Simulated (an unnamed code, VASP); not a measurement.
# TiB2 in two plane-wave programs

One calculation is typed for both programs; each brings its own data sets. How far apart do they land? The cell is taken from a series of runs on this material, whose earlier steps may have relaxed, scaled, displaced or heated it; both programs get it as it stands.

Calculated with the unnamed code; plane waves, with VASP 6.6.1 beside it; LDA.

### Step 1. Starting point

Symmetry: P6/mmm, No. 191, hexagonal system. The conventional cell has a = 2.995 Å, b = 2.995 Å, c = 3.157 Å, α = 90.00°, β = 90.00°, γ = 120.00°. Ti has 12 B at 2.34 Å nearest. Nearest to B lie 3 B at 1.73 Å and 6 Ti at 2.34 Å. Farther neighbours are not listed.

### Step 2. The unnamed code: relaxation of cell and atoms, LDA

The unnamed code runs on its default PAW (the set named soft_2) files.

The relaxed volume is the usual yardstick between codes: in a stiff, nearly cubic crystal its relative difference is about their pressure difference at one cell divided by the bulk modulus.

input.yaml reads:

```yaml
crystal:
  lattice:
    - [2.9951377454, 0.0, 0.0]
    - [-1.4975688727, 2.5938653754, 0.0]
    - [0.0, 0.0, 3.1574986337]
  atoms:
    - { symbol: Ti, position: [0.0, 0.0, 0.0] }
    - { symbol: B, position: [0.3333333333, 0.6666666667, 0.5] }
    - { symbol: B, position: [0.6666666667, 0.3333333333, 0.5] }
kpoints:
  mp_grid: { grid: [15, 15, 12] }
hamiltonian:
  xc: lda
scf:
  occupations: { method: gaussian, width: 0.1 }
output:
  forces: true
  stress: true
  eigenvalues: true
  write_density: true
  write_potential: true
  elf: true
  volumetric_format: npy
relax:
  adjacent_minimum: "off"
  f_tol: 0.005
  max_steps: 80
  cell: { stress_tol: 0.05 }
```

On the command line:

```sh
$ dft run input.yaml --threads 2 --pin off --max-ram 5120MiB --backend cpu --events-out ev --progress --plain --runs-dir out
```

Numbers of over 12 decimals in the logs are rounded to 6 here.

What it wrote:

```text
Engine: dft, x86_64-unknown-linux-gnu
Pseudopotentials: kind: paw
Pseudopotential: Ti, paw, valence charge 12, recommended cutoff 420 eV (normal), Ti.paw
Pseudopotential: B, paw, valence charge 3, recommended cutoff 420 eV (normal), B.paw
Functional definition: SPW92
  exchange = slater_x
  correlation = pw_c
Crystal: 3 atoms, lattice volume = 24.531 Å³
Basis set: ecut = 420 eV, 467 PW (Γ)
Bands: 13, of which v1, the nominal top of the filled ones, is band 9 counted from 1 (8 counted from 0)
Symmetry: 24 space group operations
Space group: P6/mmm (ITA 191), of the structure as read, at distance tolerance 2.9e-5 Å
k-points: 189 of 2700
Non-local potential: Ti, projectors of the file, l = 0: 3, l = 1: 2, l = 2: 3, l = 3: 1
Non-local potential: B, projectors of the file, l = 0: 2, l = 1: 2, l = 2: 1
PAW form: soft (Blöchl's): semilocal exchange-correlation on the pseudo side does not see the compensation charge
PAW frozen core: Ti, regenerated for the run's functional, and the local potential with it (the file was generated under x = pbe(κ = 0.804, μ = 0.219515), c = pbe(β = 0.066725))
PAW frozen core: B, regenerated for the run's functional, and the local potential with it (the file was generated under x = pbe(κ = 0.804, μ = 0.219515), c = pbe(β = 0.066725))
PAW one-centre angular grid: Ti, 590 points (default); XC on 64 Gauss nodes
PAW one-centre angular grid: B, 110 points (default); XC on 64 Gauss nodes
Initial density: superposition of atomic densities (neutral atoms: chi_scale 0, normalization atom), corrected by the library's trained network
Initial wavefunctions: pseudopotential atomic-orbital guess
Functional: x = slater, c = lda
SCF iter   1: F=—  HF=-2753.305264 eV  |F-HF|=—  |Δ(HF+E_count)|=         —  Δρ=6.10e-3  dr2=4.87e-3  ethr=1.77e-3  ⟨swp⟩=4.4  Hψ=12007  notcnv=0
preconditioner: auto → none  [metal: Δε(μ)=0.010 eV  Ē_g=8.319 eV  σ=0.100 eV  W_gap=0.06  n_scr=8 (ndim 8)  ℏωp=23.7 eV  f_vac=0.000  D(μ)=0.41/eV (n_scr^D=0)  sad-step TF]
SCF iter   2: F=—  HF=-2753.303999 eV  |F-HF|=—  |Δ(HF+E_count)|=   1.26e-3  Δρ=3.27e-3  dr2=1.97e-3  ethr=2.71e-5  ⟨swp⟩=1.6  Hψ=4498  notcnv=0
SCF iter   3: F=—  HF=-2753.303478 eV  |F-HF|=—  |Δ(HF+E_count)|=   5.21e-4  Δρ=4.55e-4  dr2=3.84e-5  ethr=1.09e-5  ⟨swp⟩=2.3  Hψ=3746  notcnv=0
SCF iter   4: F=—  HF=-2753.303472 eV  |F-HF|=—  |Δ(HF+E_count)|=   6.61e-6  Δρ=4.82e-5  dr2=4.23e-7  ethr=2.14e-7  ⟨swp⟩=2.0  Hψ=2708  notcnv=0
iter 5 did not close the SCF: its close was put off for the readings that it lacked (scf_convergence_deferred on its scf_iter line)
SCF iter   5: F=-2753.303472 eV  HF=-2753.303472 eV  |F-HF|=5.49e-9  |Δ(HF+E_count)|=   7.30e-8  Δρ=8.82e-6  dr2=1.36e-8  ethr=2.35e-9  ⟨swp⟩=2.0  Hψ=4161  notcnv=0
SCF iter   6: F=-2753.303472 eV  HF=-2753.303472 eV  |F-HF|=7.64e-11  |Δ(HF+E_count)|=  9.01e-10  Δρ=1.15e-6  dr2=1.77e-10  ethr=7.53e-11  ⟨swp⟩=4.6  Hψ=12205  notcnv=0
SCF 1 converged in 6 iterations: F = -2753.303472 eV  dr2 = 1.77e-10
  greatest PAW one-centre occupation: 0.999 electrons in one spin orbital (limit 2), on the Ti atom at site 0 (counted from 0), in its partial waves of l = 0
relax step   1: F+E_penalty+E_count = -2753.30347159 eV  Δ(F+E_penalty+E_count) = +0.000e0 eV  max|allowed force component| = 3.022e-16 eV/Å  Δτ_max = 0.0000 Å  P = -0.096 GPa  Ω = 24.531 Å³  (6 SCF iters, dr2 threshold 1.00e-7 eV, accepted)
[...]
relax step   2: F+E_penalty+E_count = -2753.30350067 eV  Δ(F+E_penalty+E_count) = -2.909e-5 eV  max|allowed force component| = 3.022e-16 eV/Å  Δτ_max = 0.0000 Å  P = -0.042 GPa  Ω = 24.529 Å³  energy of the carried Pulay correction = +4.812e-6 eV  (6 SCF iters, dr2 threshold 1.51e-7 eV, accepted)
[...]
relax step   3: F+E_penalty+E_count = -2753.30350569 eV  Δ(F+E_penalty+E_count) = -5.021e-6 eV  max|allowed force component| = 2.591e-16 eV/Å  Δτ_max = 0.0000 Å  P = -0.042 GPa  Ω = 24.529 Å³  stress off target by 4.26e-2 GPa  SCF on the basis re-selected at this cell (its energy is not comparable with the rows above)  (7 SCF iters)
basis re-selected at this cell: Δ(F+E_penalty+E_count) = -5.021e-6 eV, ΔP = -0.000 GPa vs the last step (what re-selecting the basis moved, of the pressure what is left beyond the Pulay correction that the steps carried, after the strain that the cell walked since its last selection, with what the two solves' SCF thresholds leave and, on support functions, any second-order correction that the steps lacked; it is no m [...]
SCF converged after 7 iterations
Free energy (F): -2753.303506 eV
Harris-Foulkes:  -2753.303506 eV  (|F-HF|=9.09e-13)
Internal energy: -2753.301468 eV  (E = F + TS)
E sigma→0 (E₀):  -2753.302487 eV
Entropy (-TS):   -0.002037 eV (-0.679 meV/atom)
Fermi energy:    15.630710 eV
--- Per-component energies (eV) ---
  E_band       = -82.481981
  E_kinetic    = 379.818810
  E_local      = -767.151374  (includes V_loc(G=0)·N_el)
  E_nonlocal   = 34.163554
  E_hartree    = 326.321389
  E_xc         = -165.252468
  E_vxc        = -203.801697  (∫ρ·V_xc dr)
  E_paw        = -1144.388313  (= ΣΔE_a)
  E_vpaw       = -178.154145  (= ΣTr[D̂ρ^β])
  E_aug_tail   = 0.000094  (compensation charges beyond the density's cutoff)
  E_ewald      = -1417.230779
  E_core_change = 0.417619  (= ΣΔE_core)
  E_smearing   = -0.002037  (= −TS)
  E_closure    = 0.000000  (closes the sum)
  Σ components = -2753.303506   (vs F -2753.303506, Δ=0.00e0)
--- Forces (eV/Å), atoms counted from 1 ---
  atom   1  Ti     0.00000000     0.00000000     0.00000000
  atom   2  B      0.00000000    -0.00000000    -0.00000000
  atom   3  B      0.00000000     0.00000000     0.00000000
  max |Σ_I F_I| component: 1.30e-16 eV/Å
--- Stress (GPa, compression-positive) ---
       -0.042561       0.000000      -0.000000
       -0.000000      -0.042561      -0.000000
       -0.000000      -0.000000      -0.041050
  P = ⅓ Tr σ = -0.0421 GPa (-0.421 kbar)
--- Band table (eV; the first three rows and the last of 189) ---
  k-point 0: bands = [... 5 lower, 12.8477, 12.8477, 13.4035, 13.4407, 17.6233, 17.6233, 19.5190, 19.5190]
  k-point 1: bands = [... 5 lower, 12.3501, 12.9251, 12.9251, 14.4012, 17.3586, 17.3586, 19.3444, 19.3444]
  k-point 2: bands = [... 5 lower, 11.2183, 13.1552, 13.1552, 15.2869, 16.7932, 16.7932, 18.8585, 18.8585]
  k-point 188: bands = [... 5 lower, 6.9852, 9.8762, 12.4066, 12.4066, 18.3094, 20.2332, 20.2332, 20.3955]
--- Relaxed structure (2 steps of the walk, 2 accepted, 1 SCFs on fresh bases) ---
  F+E_penalty+E_count = -2753.30350569 eV   max|allowed force component| = 2.591e-16 eV/Å   (the final SCF, on the basis selected at the relaxed cell)
  cell:  # Å, volume = 24.5291 Å³
    - [2.994046, 0.0, 0]
    - [-1.497023, 2.592920, 0]
    - [0.0, 0, 3.159617]
  atoms:
    - { symbol: Ti, position: [0, 0, 0] }
    - { symbol: B, position: [0.333333, 0.666667, 0.500000] }
    - { symbol: B, position: [0.666667, 0.333333, 0.500000] }
```

It took 4.5 s on 2 threads of Intel Xeon Platinum 8488C (Sapphire Rapids), shared host; peak memory 0.43 GiB.

In the SCF lines HF is the Harris–Foulkes energy and dr2 the Hartree energy of the density residual, in eV; the loop may stop once dr2 is under the threshold and the program's other checks hold. Hψ counts applications of the Hamiltonian.

### Step 3. VASP: relaxation of cell and atoms, LDA

The same cell, functional (in two slightly different forms), mesh and smearing now go to VASP, with its own data sets.

Lines of VASP's logs that name or quote its potential files are left out.

INCAR reads:

```
SYSTEM = TiB2
PREC = Accurate
ENCUT = 500
EDIFF = 1E-07
NELM = 120
ISMEAR = 0
SIGMA = 0.1
LREAL = .FALSE.
ALGO = Normal
GGA = PW92
NBANDS = 15
LASPH = .TRUE.
LORBIT = 11
LWAVE = .FALSE.
LCHARG = .FALSE.
ISIF = 3
IBRION = 2
NSW = 80
EDIFFG = -0.005
GGA_COMPAT = .FALSE.
NELMIN = 4
```

POSCAR reads:

```
TiB2
1.0
    2.9951380000      0.0000000000      0.0000000000
   -1.4975690000      2.5938650000      0.0000000000
    0.0000000000      0.0000000000      3.1574990000
Ti B
1 2
Direct
    0.0000000000      0.0000000000      0.0000000000
    0.3333333333      0.6666666667      0.5000000000
    0.6666666667      0.3333333333      0.5000000000
```

KPOINTS reads:

```
Automatic mesh
0
Gamma
15 15 12
0 0 0
```

PAW data sets: Ti_sv and B (LDA family, release 64).

On the command line:

```sh
$ mpirun -np 1 vasp_std
```

What it wrote:

```text
[banner, memory and clock lines left out]
running    1 mpi-ranks, on    1 nodes
 distrk:  each k-point on    1 cores,    1 groups
 distr:  one band on    1 cores,    1 groups

 POSCAR found type information on POSCAR TiB
 POSCAR found :  2 types and       3 ions
|                                                                             |
|               ----> ADVICE to this user running VASP <----                  |
|                                                                             |
|     You enforced a specific xc type in the INCAR file but a different       |
|     [... a line on the potential file left out ...]
|     I HOPE YOU KNOW WHAT YOU ARE DOING!                                     |
|                                                                             |

 LDA part: xc-table for (Slater(with rela. corr.)+PW92), standard interpolation
 POSCAR, INCAR and KPOINTS ok, starting setup
 FFT: planning ... GRIDC
 FFT: planning ... GRID_SOFT
 FFT: planning ... GRID
 WAVECAR not read
 entering main loop
       N       E                     dE             d eps       ncg     rms          rms(c)
DAV:   1     0.119043910497E+03    0.11904E+03   -0.89249E+03  5677   0.133E+03
DAV:   2    -0.247262020847E+02   -0.14377E+03   -0.13948E+03  5971   0.355E+02
DAV:   3    -0.320162760665E+02   -0.72901E+01   -0.72003E+01  8341   0.778E+01
DAV:   4    -0.321982524215E+02   -0.18198E+00   -0.18188E+00  6895   0.109E+01
DAV:   5    -0.322028503911E+02   -0.45980E-02   -0.45978E-02  8415   0.148E+00    0.173E+01
DAV:   6    -0.269241401636E+02    0.52787E+01   -0.21589E+01  7945   0.531E+01    0.378E+00
DAV:   7    -0.269210132423E+02    0.31269E-02   -0.13156E+00  6055   0.134E+01    0.355E+00
DAV:   8    -0.269192578964E+02    0.17553E-02   -0.83653E-02  9177   0.247E+00    0.952E-01
DAV:   9    -0.269194985841E+02   -0.24069E-03   -0.31693E-02  7137   0.252E+00    0.257E-01
DAV:  10    -0.269190614567E+02    0.43713E-03   -0.39203E-03  7771   0.804E-01    0.823E-02
DAV:  11    -0.269190191821E+02    0.42275E-04   -0.26801E-04  7248   0.169E-01    0.735E-02
DAV:  12    -0.269190050123E+02    0.14170E-04   -0.78772E-05  7495   0.110E-01    0.722E-03
DAV:  13    -0.269190046363E+02    0.37602E-06   -0.30149E-06  6765   0.198E-02    0.236E-03
DAV:  14    -0.269190046457E+02   -0.93839E-08   -0.25131E-07  6839   0.487E-03
   1 F= -.26919005E+02 E0= -.26917978E+02  d E =-.269190E+02
[...]
2 F= -.26919046E+02 E0= -.26918023E+02  d E =-.409743E-04
[...]
3 F= -.26919046E+02 E0= -.26918023E+02  d E =-.416237E-04
[...]
4 F= -.26919046E+02 E0= -.26918023E+02  d E =-.416002E-04
[...]
5 F= -.26919046E+02 E0= -.26918023E+02  d E =-.416434E-04
 curvature:  -0.28 expect dE=-0.218E-05 dE for cont linesearch -0.394E-08
 trial: gam= 0.07097 g(F)=  0.428E-45 g(S)=  0.767E-05 ort = 0.113E-05 (trialstep = 0.975E+00)
 search vector abs. value=  0.830E-05
 bond charge predicted
       N       E                     dE             d eps       ncg     rms          rms(c)
DAV:   1    -0.269190884832E+02   -0.42191E-04   -0.92965E-04  7196   0.459E-01    0.583E-02
DAV:   2    -0.269190517865E+02    0.36697E-04   -0.22990E-04  6966   0.210E-01    0.168E-02
DAV:   3    -0.269190465437E+02    0.52428E-05   -0.21934E-05  8057   0.482E-02    0.664E-03
DAV:   4    -0.269190463490E+02    0.19476E-06   -0.51555E-06  9108   0.161E-02    0.365E-03
DAV:   5    -0.269190468067E+02   -0.45769E-06   -0.78388E-07  7799   0.673E-03    0.682E-04
DAV:   6    -0.269190468528E+02   -0.46115E-07   -0.18738E-07  5923   0.240E-03
   6 F= -.26919047E+02 E0= -.26918026E+02  d E =-.563740E-06
 trial-energy change:   -0.000001  1 .order   -0.000001   -0.000008    0.000005
 step:   0.5102(harm=  0.5695)  dis= 0.00000  next Energy=   -26.919048 (dE=-0.190E-05)
 reached required accuracy - stopping structural energy minimisation
```

Parts of OUTCAR (step 3):

```text
ion  position               nearest neighbor table
   1  0.000  0.000  0.000-   2 2.34   2 2.34   3 2.34   3 2.34   2 2.34   3 2.34   2 2.34   3 2.34
                             3 2.34   3 2.34   2 2.34   2 2.34
   2  0.333  0.667  0.500-   3 1.73   3 1.73   3 1.73   1 2.34   1 2.34   1 2.34   1 2.34   1 2.34
                             1 2.34
   3  0.667  0.333  0.500-   2 1.73   2 1.73   2 1.73   1 2.34   1 2.34   1 2.34   1 2.34   1 2.34
                             1 2.34

  LATTYP: Found a hexagonal cell.
 ALAT       =     2.9951380000
 C/A-ratio  =     1.0542081867

 Subroutine GETGRP returns: Found 24 space group operations
 (whereof 24 operations were pure point group operations)

The static configuration has the point symmetry D_6h.

 Found    189 irreducible k-points:

   k-points           NKPTS =    189   k-points in BZ     NKDIM =    189   number of bands    NBANDS=     15

   dimension x,y,z NGX =    24 NGY =   24 NGZ =   24
   dimension x,y,z NGXF=    48 NGYF=   48 NGZF=   48

   ENCUT  =  500.0 eV  36.75 Ry    6.06 a.u.   5.46  5.46  5.76*2*pi/ulx,y,z

   NELECT =      18.0000    total number of electrons

 k-points in reciprocal lattice and weights: Automatic mesh
   0.00000000  0.00000000  0.00000000       0.000
   0.06666667  0.00000000  0.00000000       0.002
   0.13333333  0.00000000  0.00000000       0.002
   0.20000000  0.00000000  0.00000000       0.002
   0.26666667  0.00000000  0.00000000       0.002
   0.33333333  0.00000000  0.00000000       0.002
   0.40000000 -0.00000000  0.00000000       0.002
   0.46666667  0.00000000  0.00000000       0.002
   0.06666667  0.06666667  0.00000000       0.002
[...]
0.33333333  0.26666667  0.50000000       0.004
   0.33333333  0.33333333  0.50000000       0.001

 average (electrostatic) potential at core
       1 -70.2519       2 -26.9684       3 -26.9684

 E-fermi :  10.4460

 k-point     1 :       0.0000    0.0000    0.0000
  band No.  band energies     occupation
    ...
      5      -3.0965      2.00000
      6       7.6724      2.00000
      7       7.6724      2.00000
      8       8.2226      2.00000
      9       8.2624      2.00000
     10      12.4295      0.00000
     11      12.4295      0.00000
     12      14.3276      0.00000
     13      14.3276      0.00000
     14      16.3464      0.00000
    ...

 k-point     2 :       0.0667    0.0000    0.0000
  band No.  band energies     occupation
    ...
      5      -3.0086      2.00000
      6       7.4329      2.00000
      7       7.6630      2.00000
      8       8.1761      2.00000
      9       8.2662      2.00000
     10      12.4026      0.00000
     11      12.5965      0.00000
     12      13.9359      0.00000
     13      13.9927      0.00000
     14      16.7543      0.00000
    ...

 k-point     3 :       0.1333    0.0000    0.0000
  band No.  band energies     occupation
    ...
      5      -2.7487      2.00000
      6       6.7820      2.00000
      7       7.6269      2.00000
      8       7.9645      2.00000
      9       8.3804      2.00000
     10      12.3277      0.00000
     11      13.0307      0.00000
     12      13.2738      0.00000
     13      13.4905      0.00000
     14      17.4066      0.00000
    ...

  Total        0.0110414      0.0110413      0.0010682      0.0000000      0.0000000      0.0000000
  in kB        0.7207824      0.7207820      0.0697327      0.0000000      0.0000000      0.0000000
  external PRESSURE =       0.5037657 kB  Pullay stress =       0.0000000 kB

  energy-cutoff  :      500.00
  volume of cell :       24.54
      direct lattice vectors                 reciprocal lattice vectors
     2.994210655 -0.000000000 -0.000000000     0.333977838  0.192822239  0.000000000
    -1.497105328  2.593061896 -0.000000000     0.000000000  0.385644477  0.000000000
    -0.000000000 -0.000000000  3.161065978     0.000000000  0.000000000  0.316348981

 POSITION                                       TOTAL-FORCE (eV/Angst)
 -----------------------------------------------------------------------------------
     -1.49711      2.59306      3.16107        -0.000000     -0.000000      0.000000
     -0.00000      1.72871      1.58053        -0.000000      0.000000     -0.000000
      1.49711      0.86435      1.58053         0.000000      0.000000      0.000000
 -----------------------------------------------------------------------------------
    total drift:                               -0.000000      0.000000      0.000000

  FREE ENERGIE OF THE ION-ELECTRON SYSTEM (eV)
  ---------------------------------------------------
  free  energy   TOTEN  =       -26.9190468528 eV

  energy  without entropy=      -26.9170044408  energy(sigma->0) =      -26.91802565

 reached required accuracy - stopping structural energy minimisation

 total charge
# of ion       s       p       d       tot
------------------------------------------
    1        2.188   6.235   2.115  10.537
    2        0.693   1.372   0.000   2.065
    3        0.693   1.372   0.000   2.065
--------------------------------------------------
tot          3.573   8.979   2.115  14.667

[... 3 further parts left out ...]
```

The run keeps the 24 symmetry operations of its start, so it cannot find a distortion of lower symmetry.

### Step 4. Differences

Known differences besides the potentials themselves: the cutoff is 420 eV in the unnamed code and 500 eV in VASP; VASP's log shows a relativistic correction to its local exchange, the unnamed code's none; the unnamed code adds a Pulay correction to the stress that steers its cell, VASP none. Total energies have different zeros and are not compared.

Compared:

```csv
quantity,unnamed code,VASP,difference
volume (Å³),24.53,24.54,-0.06 %
"edge a after relaxation, in the typed setting (Å)",2.994,2.994,-0.01 %
"edge c after relaxation, in the typed setting (Å)",3.160,3.161,-0.05 %
```

### Step 5. Outcome

| Quantity | Value |
| --- | --- |
| difference in volume (relaxation of cell and atoms, LDA) | -0.057 % |

In words: The difference in volume is -0.057 % (relaxation of cell and atoms, LDA), within the 1.2 % picked in this series as the mark of a large difference, as far as the stopping tolerances let one tell. How closely two codes agree says nothing of how well the functional describes the real material.

[Lines on the potential files, build, host, timing and source positions are cut from VASP's logs without a mark.]

[Logs are printed without paths, hosts, clocks, repeated set-up lines and the standing remarks that a program may print on its own settings, such as how far it seeks lower states.]

[Hosts, paths, dates, database ids (printed as entryN), source tags and the programs' standing remarks are cut or masked in the printed files.]

[VASP runs that did not converge can be left out without a line of their own.]
